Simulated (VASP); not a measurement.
# Fe2B (P4/mmm) in VASP: further runs, part 2 of 2

VASP 6.6.1.

## (3) Single point, PBEsol, collinear spin, ferromagnetic start

This run uses another cell than the first one, of 9.02 Å³/atom.

File INCAR:

```
ALGO = Fast
EDIFF = 1E-7
ENCUT = 520
GGA = PS
ISIF = 2
ISMEAR = 0
ISPIN = 2
LASPH = T
LCHARG = F
LMAXMIX = 4
LORBIT = 11
LREAL = F
LWAVE = F
MAGMOM = 1.94 1.94 1.94 1.94 0 0
NBANDS = 32
NELM = 150
PREC = Accurate
SIGMA = 0.1
```

File KPOINTS:

```
k-points
0
Gamma
  10 10 10
```

File POSCAR:

```
Fe2B
1.0
   -2.3767743983      2.3767743983      2.3941658576
    2.3767743983     -2.3767743983      2.3941658576
    2.3767743983      2.3767743983     -2.3941658576
Fe B
4 2
Direct
    0.5000000000      0.5000000000      0.5000000000
    0.5000000000      1.0000000000      0.0000000000
    0.0000000000      0.0000000000      0.5000000000
    1.0000000000      0.5000000000      0.0000000000
    0.0000000000      0.0000000000      0.0000000000
    0.5000000000      0.5000000000      0.0000000000
```

Potentials or basis: VASP PAW PBE potentials, release 64 (Fe, B).

Command:

```sh
> cat potpaw_PBE.64/Fe/POTCAR potpaw_PBE.64/B/POTCAR > POTCAR
> mpirun -np 1 vasp_std > vasp.out
```

OUTCAR:

```text
EDIFF = 1E-7
   ENCUT = 520
   GGA = PS
   ISIF = 2
   ISMEAR = 0
   ISPIN = 2
   LASPH = T
   LORBIT = 11
   LREAL = F
   NELM = 150
   PREC = Accurate

 ion  position               nearest neighbor table
   1  0.500  0.500  0.500-   5 2.06   6 2.06   6 2.06   5 2.06   2 2.38   2 2.38   4 2.38   4 2.38
                             3 2.39   3 2.39
   2  0.500  0.000  0.000-   5 2.06   6 2.06   6 2.06   5 2.06   1 2.38   1 2.38   3 2.38   3 2.38
                             4 2.39   4 2.39
   3  0.000  0.000  0.500-   5 2.06   6 2.06   5 2.06   6 2.06   2 2.38   4 2.38   2 2.38   4 2.38
                             1 2.39   1 2.39
   4  0.000  0.500  0.000-   5 2.06   6 2.06   5 2.06   6 2.06   1 2.38   3 2.38   3 2.38   1 2.38
                             2 2.39   2 2.39
   5  0.000  0.000  0.000-   1 2.06   2 2.06   3 2.06   4 2.06   3 2.06   4 2.06   2 2.06   1 2.06

   6  0.500  0.500  0.000-   1 2.06   2 2.06   3 2.06   4 2.06   1 2.06   2 2.06   4 2.06   3 2.06

  LATTYP: Found a body centered tetragonal cell.
 ALAT       =     4.7535487966
 C/A-ratio  =     1.0073172529

[... 1885 lines left out ...]
  Total        6.9600901      6.9600901      6.9181147      0.0000000     -0.0000000      0.0000000
  in kB      206.1271971    206.1271971    204.8840706      0.0000000     -0.0000000      0.0000000
  external PRESSURE =     205.7128216 kB  Pullay stress =       0.0000000 kB

 VOLUME and BASIS-vectors are now :
 -----------------------------------------------------------------------------
  energy-cutoff  :      520.00
  volume of cell :       54.10
      direct lattice vectors                 reciprocal lattice vectors
    -2.376774398  2.376774398  2.394165858     0.000000000  0.210369146  0.208841003
     2.376774398 -2.376774398  2.394165858     0.210369146  0.000000000  0.208841003
     2.376774398  2.376774398 -2.394165858     0.210369146  0.210369146  0.000000000

 POSITION                                       TOTAL-FORCE (eV/Angst)
 -----------------------------------------------------------------------------------
      1.18839      1.18839      1.19708        -0.000000      0.000000     -0.000000
     -1.18839      1.18839      1.19708         0.000000      0.000000      0.000000
      1.18839      1.18839     -1.19708        -0.000000      0.000000     -0.000000
      1.18839     -1.18839      1.19708        -0.000000     -0.000000     -0.000000
      0.00000      0.00000      0.00000        -0.000000     -0.000000      0.000000
      0.00000      0.00000      2.39417         0.000000     -0.000000      0.000000
 -----------------------------------------------------------------------------------
    total drift:                                0.000000     -0.000000      0.000000

  FREE ENERGIE OF THE ION-ELECTRON SYSTEM (eV)
  ---------------------------------------------------
  free  energy   TOTEN  =       -49.2025863818 eV

  energy  without entropy=      -49.1790199023  energy(sigma->0) =      -49.19080314

 total charge

# of ion       s       p       d       tot
------------------------------------------
    1        0.533   0.712   6.459   7.704
    2        0.533   0.712   6.459   7.704
    3        0.533   0.712   6.459   7.704
    4        0.533   0.712   6.459   7.704
    5        0.731   1.245   0.000   1.976
    6        0.731   1.245   0.000   1.976
--------------------------------------------------
tot          3.593   5.339  25.836  34.768

 magnetization (x)

# of ion       s       p       d       tot
------------------------------------------
    1        0.013   0.018   1.756   1.787
    2        0.013   0.018   1.756   1.787
    3        0.013   0.018   1.756   1.787
    4        0.013   0.018   1.756   1.787
    5       -0.018  -0.081   0.000  -0.099
    6       -0.018  -0.081   0.000  -0.099
--------------------------------------------------
tot          0.015  -0.090   7.025   6.950
```

Run time: 9.4 min. Hardware: 1 thread of Intel Xeon 8259CL, shared host; peak memory 0.38 GiB.

What came out:

```
Free energy                                           : -49.2026 eV
Pressure                                              : 20.6 GPa
Net moment                                            : 7.06 μB per cell
Site moments                                          : Fe +1.79; B -0.10 μB
Valence electrons inside the program's atomic spheres : Fe 7.70; B 1.98
```

Stress tensor (GPa, compression positive):
```
20.61  0.00  0.00
 0.00 20.61  0.00
 0.00  0.00 20.49
```

Caveat: the cell stands under pressure; the PAW data sets were made with another functional, which shifts forces and pressure a little.

## (4) Single point, PBEsol, collinear spin (10.02 Å³/atom)

This run uses another cell than the first one, of 10.02 Å³/atom.

File INCAR:

```
SYSTEM = Fe2B
PREC = Accurate
ENCUT = 520
EDIFF = 1E-6
ISMEAR = 0
SIGMA = 0.1
LREAL = .FALSE.
LASPH = .TRUE.
NELM = 150
ALGO = Normal
ISIF = 2
LWAVE = .FALSE.
LCHARG = .FALSE.
ISPIN = 2
MAGMOM = 2.04 2.04 2.04 2.04 -0.12 -0.12
LORBIT = 11
LMAXMIX = 4
GGA = PS
NBANDS = 32
```

File KPOINTS:

```
Automatic mesh
0
G
  10 10 10
  0 0 0
```

File POSCAR:

```
Fe2B
1.0
   -2.4609815677      2.4609815677      2.4816436401
    2.4609815677     -2.4609815677      2.4816436401
    2.4609815677      2.4609815677     -2.4816436401
Fe B
4 2
Direct
    0.4999887558      0.4999887558      0.5000000000
    0.5000112442      1.0000112442      0.0000000000
   -0.0000112442     -0.0000112442      0.5000000000
    1.0000112442      0.5000112442      0.0000000000
    0.0000000000      0.0000000000      0.0000000000
    0.5000000000      0.5000000000      0.0000000000
```

Command:

```sh
> cat potpaw_PBE.64/Fe/POTCAR potpaw_PBE.64/B/POTCAR > POTCAR
> mpirun -np 1 vasp_std > vasp.out
```

Run time: 2.9 min. Hardware: 1 thread of Intel Xeon Platinum 8488C (Sapphire Rapids), shared host; peak memory 0.39 GiB.

It converged, with:

```
Free energy                                           : -49.4355 eV
Pressure                                              : -5.9 GPa
Net moment                                            : 7.85 μB per cell
Site moments                                          : Fe +2.00; B -0.12 μB
Valence electrons inside the program's atomic spheres : Fe 7.43; B 1.85
```

Levels at points of the mesh, in eV from the Fermi level:
Spin up:
```
           k point  band 21  band 22  band 23  band 24  band 25  band 26
(0.00, 0.00, 0.00)    -1.01    -1.01    -0.96     0.17     0.17     0.21
(0.50, 0.00, 0.00)    -1.32    -1.32     0.52     0.52     1.88     1.88
(0.50, 0.50, 0.00)    -1.40    -1.23     0.32     0.76     1.16     2.09
(0.50, 0.50, 0.50)    -0.85     0.23     0.26     1.44     1.59     1.59
```
Spin down:
```
           k point  band 12  band 13  band 14  band 15  band 16  band 17  band 18  band 19
(0.00, 0.00, 0.00)    -1.24    -0.99    -0.99    -0.09     0.15     0.15     0.33     0.33
(0.50, 0.00, 0.00)    -1.63    -0.61    -0.61     0.00     0.00     0.19     0.19     0.70
(0.50, 0.50, 0.00)    -0.82    -0.76    -0.68    -0.55    -0.43     0.01     0.36     0.41
(0.50, 0.50, 0.50)    -1.47    -1.28    -0.13    -0.13     0.09     0.09     0.45     1.18
```

Caveat: the cell stands under tension; the PAW data sets were made with another functional, which shifts forces and pressure a little.

## (5) The runs side by side

```csv
spin,cell,gap on the mesh (eV),pressure (GPa),moment (μB)
collinear,"a = 4.233 Å, angles 109.7, 109.7, 109.0°, 6 atoms",none,0.4,7.66
"collinear, ferromagnetic start","a = 4.127 Å, angles 109.7, 109.7, 109.1°, 6 atoms",none,20.6,7.06
collinear,"a = 4.275 Å, angles 109.7, 109.7, 109.0°, 6 atoms",none,-5.9,7.85
```

Alike in all rows: task single point; level PBEsol; potentials or basis VASP PAW PBE potentials, release 64 (Fe, B); k mesh 10 × 10 × 10; cutoff (eV) 520; smearing gaussian 0.1 eV.

Caveats: the PAW data sets were made with another functional, which shifts forces and pressure a little; the cell stands under pressure (at least some runs); the cell stands under tension (at least some runs).

Total energies depend on the potentials used, so only differences within one code and one set of settings carry meaning.
